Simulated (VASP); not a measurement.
# Gap, carriers and strain in HfS2, part 4 of 10

Wanted: where the band edges of HfS2 lie, how heavy the carriers are and how strain moves the gap. The start is a computed cell from the Materials Project.

VASP 6.6.1, plane waves and PAW; the level of theory is named at each step.

So far, least gap on mesh and path (eV): step 3 (bands on a dense mesh, PBE) 1.17; step 5 (bands with spin-orbit coupling, PBE, spin-orbit coupling) 1.11.

**7. Dielectric tensor, Born charges and zone-centre modes**

This step: PBE; plane waves and PAW (Hf_pv, S) (VASP 6.6.1).

Perturbation theory gives the screening, the Born charges and the zone-centre modes; it wants a tight threshold.

INCAR

```
SYSTEM = HfS2
PREC = Accurate
ENCUT = 400
EDIFF = 1E-08
NELM = 100
ISMEAR = 0
SIGMA = 0.02
LREAL = .FALSE.
ALGO = Normal
GGA = PE
NBANDS = 17
LASPH = .TRUE.
LORBIT = 11
LWAVE = .FALSE.
LCHARG = .FALSE.
KPAR = 4
IBRION = 8
LEPSILON = .TRUE.
```

POSCAR

```
HfS2
1.0
    3.6396640000      0.0000000000      0.0000000000
   -1.8198320000      3.1520420000      0.0000000000
    0.0000000000      0.0000000000      6.0555620000
Hf S
1 2
Direct
    0.0000000000      0.0000000000      0.0000000000
    0.6666670000      0.3333330000      0.7618284402
    0.3333330000      0.6666670000      0.2381715598
```

KPOINTS

```
Automatic mesh
0
Gamma
12 12 8
0 0 0
```

Potentials, in the order of the species: Hf_pv and S (PBE family, release 64).

On the command line:

```bash
> mpirun -np 4 vasp_std
```

Output:

```text
[... set-up lines as in an earlier step ...]
 entering main loop
       N       E                     dE             d eps       ncg     rms          rms(c)
DAV:   1     0.791622317587E+02    0.79162E+02   -0.96270E+03  4542   0.932E+02
DAV:   2    -0.202167979432E+02   -0.99379E+02   -0.96986E+02  5940   0.217E+02
DAV:   3    -0.246985680852E+02   -0.44818E+01   -0.44709E+01  5908   0.421E+01
DAV:   4    -0.247529134985E+02   -0.54345E-01   -0.54318E-01  6288   0.539E+00
DAV:   5    -0.247541013242E+02   -0.11878E-02   -0.11876E-02  6272   0.726E-01    0.486E+01
DAV:   6    -0.230090731054E+02    0.17450E+01   -0.48400E+00  5183   0.106E+01    0.364E+01
DAV:   7    -0.229720409031E+02    0.37032E-01   -0.16768E+00  6029   0.747E+00    0.357E+00
DAV:   8    -0.229147208206E+02    0.57320E-01   -0.27435E-01  5338   0.295E+00    0.176E+00
DAV:   9    -0.229116678554E+02    0.30530E-02   -0.26463E-02  5948   0.983E-01    0.725E-01
DAV:  10    -0.229117906942E+02   -0.12284E-03   -0.31183E-03  5751   0.297E-01    0.338E-01
DAV:  11    -0.229118603131E+02   -0.69619E-04   -0.12264E-04  5953   0.787E-02    0.160E-01
DAV:  12    -0.229118611378E+02   -0.82469E-06   -0.27232E-05  5642   0.284E-02    0.274E-02
DAV:  13    -0.229118640516E+02   -0.29138E-05   -0.68355E-06  5585   0.148E-02    0.922E-03
DAV:  14    -0.229118642852E+02   -0.23357E-06   -0.85753E-07  5984   0.581E-03    0.447E-03
DAV:  15    -0.229118643484E+02   -0.63244E-07   -0.22292E-08  5574   0.894E-04    0.217E-03
DAV:  16    -0.229118644090E+02   -0.60651E-07   -0.35478E-08  5011   0.992E-04    0.781E-04
DAV:  17    -0.229118643880E+02    0.21086E-07   -0.11601E-09  4068   0.185E-04    0.840E-04
DAV:  18    -0.229118643817E+02    0.63105E-08   -0.62379E-10  2752   0.128E-04
   1 F= -.22911864E+02 E0= -.22911864E+02  d E =-.111761E-47
 Linear response reoptimize wavefunctions to high precision
DAV:   1    -0.229118643880E+02   -0.63451E-08   -0.75850E-11  3492   0.570E-05
DAV:   2    -0.229118643880E+02   -0.48658E-10   -0.80655E-12  2665   0.205E-05
 Linear response G [H, r] |phi>, progress :
  Direction:   1
       N       E                     dE             d eps       ncg     rms
RMM:   1    -0.764062282801E+02   -0.76406E+02    0.12536E+03  5568   0.220E+02
RMM:   2    -0.885043826135E+02   -0.12098E+02   -0.64191E+01  8918   0.374E+01
RMM:   3    -0.887457551070E+02   -0.24137E+00   -0.44997E+00  9280   0.979E+00
RMM:   4    -0.887157003363E+02    0.30055E-01   -0.30157E-01  9643   0.258E+00
RMM:   5    -0.887148964583E+02    0.80388E-03   -0.41127E-02 10266   0.742E-01
RMM:   6    -0.887148614633E+02    0.34995E-04   -0.37563E-03  9927   0.205E-01
RMM:   7    -0.887148826061E+02   -0.21143E-04   -0.16559E-04 10128   0.633E-02
RMM:   8    -0.887148837776E+02   -0.11716E-05   -0.15376E-04 10102   0.211E-02
RMM:   9    -0.887148831655E+02    0.61210E-06   -0.12919E-04 10052   0.970E-03
RMM:  10    -0.887148831818E+02   -0.16280E-07    0.42275E-05  9709   0.647E-03
RMM:  11    -0.887148833158E+02   -0.13394E-06   -0.33022E-05  9528   0.551E-03
RMM:  12    -0.887148830074E+02    0.30832E-06   -0.10760E-04  9366   0.526E-03
RMM:  13    -0.887148833657E+02   -0.35823E-06   -0.96514E-05  8974   0.520E-03
RMM:  14    -0.887148828506E+02    0.51504E-06   -0.11913E-04  8649   0.517E-03
 Linear response G [H, r] |phi>, progress :
  Direction:   2
       N       E                     dE             d eps       ncg     rms
RMM:   1    -0.760664548246E+02   -0.76066E+02    0.11666E+03  5588   0.215E+02
RMM:   2    -0.889523754930E+02   -0.12886E+02   -0.59982E+01  8950   0.367E+01
RMM:   3    -0.891113602429E+02   -0.15898E+00   -0.40636E+00  9408   0.948E+00
RMM:   4    -0.890942026360E+02    0.17158E-01   -0.27502E-01  9550   0.251E+00
RMM:   5    -0.890944182778E+02   -0.21564E-03   -0.38259E-02 10261   0.739E-01
RMM:   6    -0.890946551001E+02   -0.23682E-03   -0.37646E-03  9821   0.203E-01
RMM:   7    -0.890946920207E+02   -0.36921E-04   -0.37291E-04 10071   0.610E-02
RMM:   8    -0.890946936070E+02   -0.15863E-05   -0.97269E-07 10095   0.198E-02
RMM:   9    -0.890946938314E+02   -0.22443E-06   -0.43660E-05 10082   0.906E-03
RMM:  10    -0.890946926904E+02    0.11410E-05    0.10326E-04  9725   0.608E-03
RMM:  11    -0.890946935649E+02   -0.87450E-06   -0.19235E-05  9621   0.532E-03
RMM:  12    -0.890946935029E+02    0.61992E-07   -0.13560E-04  9399   0.509E-03
RMM:  13    -0.890946932374E+02    0.26555E-06   -0.97039E-05  9044   0.504E-03
RMM:  14    -0.890946931628E+02    0.74616E-07   -0.14567E-04  8813   0.502E-03
 Linear response G [H, r] |phi>, progress :
  Direction:   3
       N       E                     dE             d eps       ncg     rms
RMM:   1    -0.740857078122E+02   -0.74086E+02    0.11718E+03  5830   0.213E+02
RMM:   2    -0.887842075569E+02   -0.14698E+02   -0.54204E+01  8958   0.359E+01
RMM:   3    -0.890215925927E+02   -0.23739E+00   -0.44049E+00  9212   0.972E+00
RMM:   4    -0.890069069623E+02    0.14686E-01   -0.27499E-01  9656   0.253E+00
RMM:   5    -0.890076898461E+02   -0.78288E-03   -0.38537E-02 10136   0.746E-01
RMM:   6    -0.890078243647E+02   -0.13452E-03   -0.31463E-03  9679   0.193E-01
RMM:   7    -0.890078489222E+02   -0.24558E-04   -0.42225E-04  9939   0.579E-02
RMM:   8    -0.890078494421E+02   -0.51987E-06    0.46109E-06  9921   0.184E-02
RMM:   9    -0.890078495303E+02   -0.88208E-07    0.11947E-04  9954   0.814E-03
RMM:  10    -0.890078494114E+02    0.11886E-06    0.59720E-05  9520   0.537E-03
RMM:  11    -0.890078495874E+02   -0.17599E-06   -0.19409E-05  9281   0.469E-03
RMM:  12    -0.890078496781E+02   -0.90746E-07    0.46997E-05  8917   0.448E-03
RMM:  13    -0.890078497015E+02   -0.23386E-07   -0.11126E-04  8715   0.444E-03
RMM:  14    -0.890078497156E+02   -0.14039E-07   -0.31608E-05  8469   0.442E-03
 Linear response to external field (no local field effect), progress :
  Direction:   1
       N       E                     dE             d eps       ncg     rms          rms(c)
RMM:   1    -0.168765152828E+01   -0.16877E+01   -0.98918E+00 10081   0.569E+00
RMM:   2    -0.179734626805E+01   -0.10969E+00   -0.51072E-02  7750   0.950E-01
RMM:   3    -0.179871223657E+01   -0.13660E-02   -0.30655E-03  7613   0.146E-01
RMM:   4    -0.179880204152E+01   -0.89805E-04   -0.23316E-04  8251   0.354E-02
RMM:   5    -0.179880763644E+01   -0.55949E-05   -0.20298E-05  8261   0.866E-03
RMM:   6    -0.179880817697E+01   -0.54053E-06   -0.28024E-06  8367   0.251E-03
RMM:   7    -0.179880819953E+01   -0.22561E-07   -0.55584E-07  7408   0.946E-04
RMM:   8    -0.179880820349E+01   -0.39587E-08   -0.32711E-07  6643   0.543E-04
RMM:   9    -0.179880820568E+01   -0.21828E-08   -0.14398E-06  6282   0.439E-04
[...]
o |phi(0)>         468           8  1.406753275252450E-004
 HAMIL_LR internal error: the vector H(1)-e(1) S(1) |phi(0)> is not orthogonal t
 o |phi(0)>         468          10  1.755376921258739E-004
 HAMIL_LR internal error: the vector H(1)-e(1) S(1) |phi(0)> is not orthogonal t
 o |phi(0)>         461          10  1.122372880225353E-004
 HAMIL_LR internal error: the vector H(1)-e(1) S(1) |phi(0)> is not orthogonal t
 o |phi(0)>         526           8  1.363510607523127E-004
 HAMIL_LR internal error: the vector H(1)-e(1) S(1) |phi(0)> is not orthogonal t
 o |phi(0)>         472           8  1.301885149587768E-004
 HAMIL_LR internal error: the vector H(1)-e(1) S(1) |phi(0)> is not orthogonal t
 o |phi(0)>         526          11  2.199174442351487E-004
 HAMIL_LR internal error: the vector H(1)-e(1) S(1) |phi(0)> is not orthogonal t
 o |phi(0)>         472          10  1.635445434100974E-004
 HAMIL_LR internal error: the vector H(1)-e(1) S(1) |phi(0)> is not orthogonal t
 o |phi(0)>         526          16  1.241933672683270E-004
 HAMIL_LR internal error: the vector H(1)-e(1) S(1) |phi(0)> is not orthogonal t
 o |phi(0)>         530           8  1.476028460984328E-004
 HAMIL_LR internal error: the vector H(1)-e(1) S(1) |phi(0)> is not orthogonal t
 o |phi(0)>         530          10  1.887034789319723E-004
 HAMIL_LR internal error: the vector H(1)-e(1) S(1) |phi(0)> is not orthogonal t
 o |phi(0)>         534           8  1.491436351320138E-004
 HAMIL_LR internal error: the vector H(1)-e(1) S(1) |phi(0)> is not orthogonal t
 o |phi(0)>         534          10  2.010889456296183E-004
 HAMIL_LR internal error: the vector H(1)-e(1) S(1) |phi(0)> is not orthogonal t
 o |phi(0)>         480          10  1.304400400605754E-004
 HAMIL_LR internal error: the vector H(1)-e(1) S(1) |phi(0)> is not orthogonal t
 o |phi(0)>         538           8  1.018573535774975E-004
 HAMIL_LR internal error: the vector H(1)-e(1) S(1) |phi(0)> is not orthogonal t
 o |phi(0)>         538          11  1.398501969229610E-004
 HAMIL_LR internal error: the vector H(1)-e(1) S(1) |phi(0)> is not orthogonal t
 o |phi(0)>         488           6  1.018812791521216E-004
 HAMIL_LR internal error: the vector H(1)-e(1) S(1) |phi(0)> is not orthogonal t
 o |phi(0)>         550           8  1.403861356971976E-004
 HAMIL_LR internal error: the vector H(1)-e(1) S(1) |phi(0)> is not orthogonal t
 o |phi(0)>         550          10  1.687935071993836E-004
 HAMIL_LR internal error: the vector H(1)-e(1) S(1) |phi(0)> is not orthogonal t
 o |phi(0)>         562           8  1.224929767610697E-004
 HAMIL_LR internal error: the vector H(1)-e(1) S(1) |phi(0)> is not orthogonal t
 o |phi(0)>         562          10  1.362421858015841E-004
 HAMIL_LR internal error: the vector H(1)-e(1) S(1) |phi(0)> is not orthogonal t
 o |phi(0)>         493           8  1.309917725981534E-004
 HAMIL_LR internal error: the vector H(1)-e(1) S(1) |phi(0)> is not orthogonal t
 o |phi(0)>         493          10  1.364260474752896E-004
 HAMIL_LR internal error: the vector H(1)-e(1) S(1) |phi(0)> is not orthogonal t
 o |phi(0)>         497           8  1.104937976435273E-004
 HAMIL_LR internal error: the vector H(1)-e(1) S(1) |phi(0)> is not orthogonal t
 o |phi(0)>         508           9  1.027574001647995E-004
 HAMIL_LR internal error: the vector H(1)-e(1) S(1) |phi(0)> is not orthogonal t
 o |phi(0)>         574           8  1.115425650193153E-004
 HAMIL_LR internal error: the vector H(1)-e(1) S(1) |phi(0)> is not orthogonal t
 o |phi(0)>         574           9  1.010988828488990E-004
 HAMIL_LR internal error: the vector H(1)-e(1) S(1) |phi(0)> is not orthogonal t
 o |phi(0)>         513           8  1.029224021664964E-004
 HAMIL_LR internal error: the vector H(1)-e(1) S(1) |phi(0)> is not orthogonal t
 o |phi(0)>         517           8  1.151405042657616E-004
 HAMIL_LR internal error: the vector H(1)-e(1) S(1) |phi(0)> is not orthogonal t
 o |phi(0)>         528           8  1.418517718097430E-004
 HAMIL_LR internal error: the vector H(1)-e(1) S(1) |phi(0)> is not orthogonal t
 o |phi(0)>         528          11  1.970222157500617E-004
 HAMIL_LR internal error: the vector H(1)-e(1) S(1) |phi(0)> is not orthogonal t
 o |phi(0)>         528          16  1.077755559249763E-004
 HAMIL_LR internal error: the vector H(1)-e(1) S(1) |phi(0)> is not orthogonal t
 o |phi(0)>         532           8  1.497373662987778E-004
 HAMIL_LR internal error: the vector H(1)-e(1) S(1) |phi(0)> is not orthogonal t
 o |phi(0)>         532          10  1.928113505701573E-004
 HAMIL_LR internal error: the vector H(1)-e(1) S(1) |phi(0)> is not orthogonal t
 o |phi(0)>         536           8  1.486553788756480E-004
 HAMIL_LR internal error: the vector H(1)-e(1) S(1) |phi(0)> is not orthogonal t
 o |phi(0)>         536          10  2.048793224879294E-004
 HAMIL_LR internal error: the vector H(1)-e(1) S(1) |phi(0)> is not orthogonal t
 o |phi(0)>         529           9  1.231207675455163E-004
 HAMIL_LR internal error: the vector H(1)-e(1) S(1) |phi(0)> is not orthogonal t
 o |phi(0)>         540           8  1.131748559007623E-004
 HAMIL_LR internal error: the vector H(1)-e(1) S(1) |phi(0)> is not orthogonal t
 o |phi(0)>         540          10  1.680780319098032E-004
 HAMIL_LR internal error: the vector H(1)-e(1) S(1) |phi(0)> is not orthogonal t
 o |phi(0)>         545           8  1.206407740550180E-004
 HAMIL_LR internal error: the vector H(1)-e(1) S(1) |phi(0)> is not orthogonal t
 o |phi(0)>         545          10  1.703338004153364E-004
 HAMIL_LR internal error: the vector H(1)-e(1) S(1) |phi(0)> is not orthogonal t
 o |phi(0)>         560          10  1.167703669589515E-004
 HAMIL_LR internal error: the vector H(1)-e(1) S(1) |phi(0)> is not orthogonal t
 o |phi(0)>         572           9  1.141772116557832E-004
 HAMIL_LR internal error: the vector H(1)-e(1) S(1) |phi(0)> is not orthogonal t
 o |phi(0)>         576           8  1.184476191712150E-004
 HAMIL_LR internal error: the vector H(1)-e(1) S(1) |phi(0)> is not orthogonal t
 o |phi(0)>         576           9  1.009401267842436E-004
RMM:  13    -0.105532796319E+00   -0.55077E-08    0.95755E-08 51328   0.119E-04    0.602E-05
 first order change of Fermi-energy   0.38113E-03
 force on displaced ion       2 direction 1 :  -4.724  -0.000  -0.000
 Born effective charge ion    2 direction 1 :  -3.365  -0.000  -0.000
 Linear response progress:
  Degree of freedom:   4/  4
       N       E                     dE             d eps       ncg     rms          rms(c)
RMM:   1    -0.125642828685E+00   -0.12564E+00    0.26095E-02 10922   0.190E+00
RMM:   2    -0.124817710343E+00    0.82512E-03   -0.25438E-03  7389   0.308E-01    0.562E-01
RMM:   3    -0.125008052573E+00   -0.19034E-03   -0.56830E-04  7559   0.964E-02    0.303E-01
RMM:   4    -0.125307870913E+00   -0.29982E-03   -0.17495E-04  7836   0.498E-02    0.680E-02
RMM:   5    -0.125317468114E+00   -0.95972E-05   -0.69982E-06  8047   0.170E-02    0.134E-02
RMM:   6    -0.125292351913E+00    0.25116E-04   -0.26527E-06  7846   0.541E-03    0.697E-03
RMM:   7    -0.125289981937E+00    0.23700E-05   -0.12557E-06  8109   0.239E-03    0.172E-03
RMM:   8    -0.125298524367E+00   -0.85424E-05   -0.28290E-07  8228   0.102E-03    0.458E-04
RMM:   9    -0.125298446393E+00    0.77974E-07    0.26924E-08  8389   0.325E-04    0.264E-04
RMM:  10    -0.125297818804E+00    0.62759E-06    0.38974E-08  8086   0.246E-04    0.123E-04
RMM:  11    -0.125297942899E+00   -0.12410E-06   -0.54150E-08  8435   0.141E-04    0.558E-05
RMM:  12    -0.125298042755E+00   -0.99855E-07    0.48083E-08  8990   0.119E-04    0.164E-05
RMM:  13    -0.125297982694E+00    0.60060E-07    0.81221E-08  9182   0.108E-04    0.996E-06
RMM:  14    -0.125297998433E+00   -0.15739E-07    0.24089E-10  9097   0.105E-04    0.350E-06
RMM:  15    -0.125297995633E+00    0.27999E-08    0.42002E-08  8689   0.104E-04    0.121E-06
 first order change of Fermi-energy  -0.51574E+00
 force on displaced ion       2 direction 3 :   0.000  -0.000  -9.980
 Born effective charge ion    2 direction 3 :   0.000  -0.000  -0.871
 Born effective charges drift removed
 Linear response finished
```

Run time: 13 min. Hardware: 4 MPI ranks of Intel Xeon Platinum 8488C (Sapphire Rapids), shared host; peak memory 4.1 GiB; 51 min of CPU time.

(Continued in part 5 of 10.)

[Lines on the potential files, build, host, timing and source positions are cut from VASP's logs without a mark.]

[Logs are printed without paths, hosts, clocks, repeated set-up lines and the standing remarks that a program may print on its own settings, such as how far it seeks lower states.]

[Hosts, paths, dates, database ids (printed as entryN), source tags and the programs' standing remarks are cut or masked in the printed files.]

[In band tables of VASP the shares of atoms and orbitals are scaled to a sum of 1 inside the atoms' spheres.]
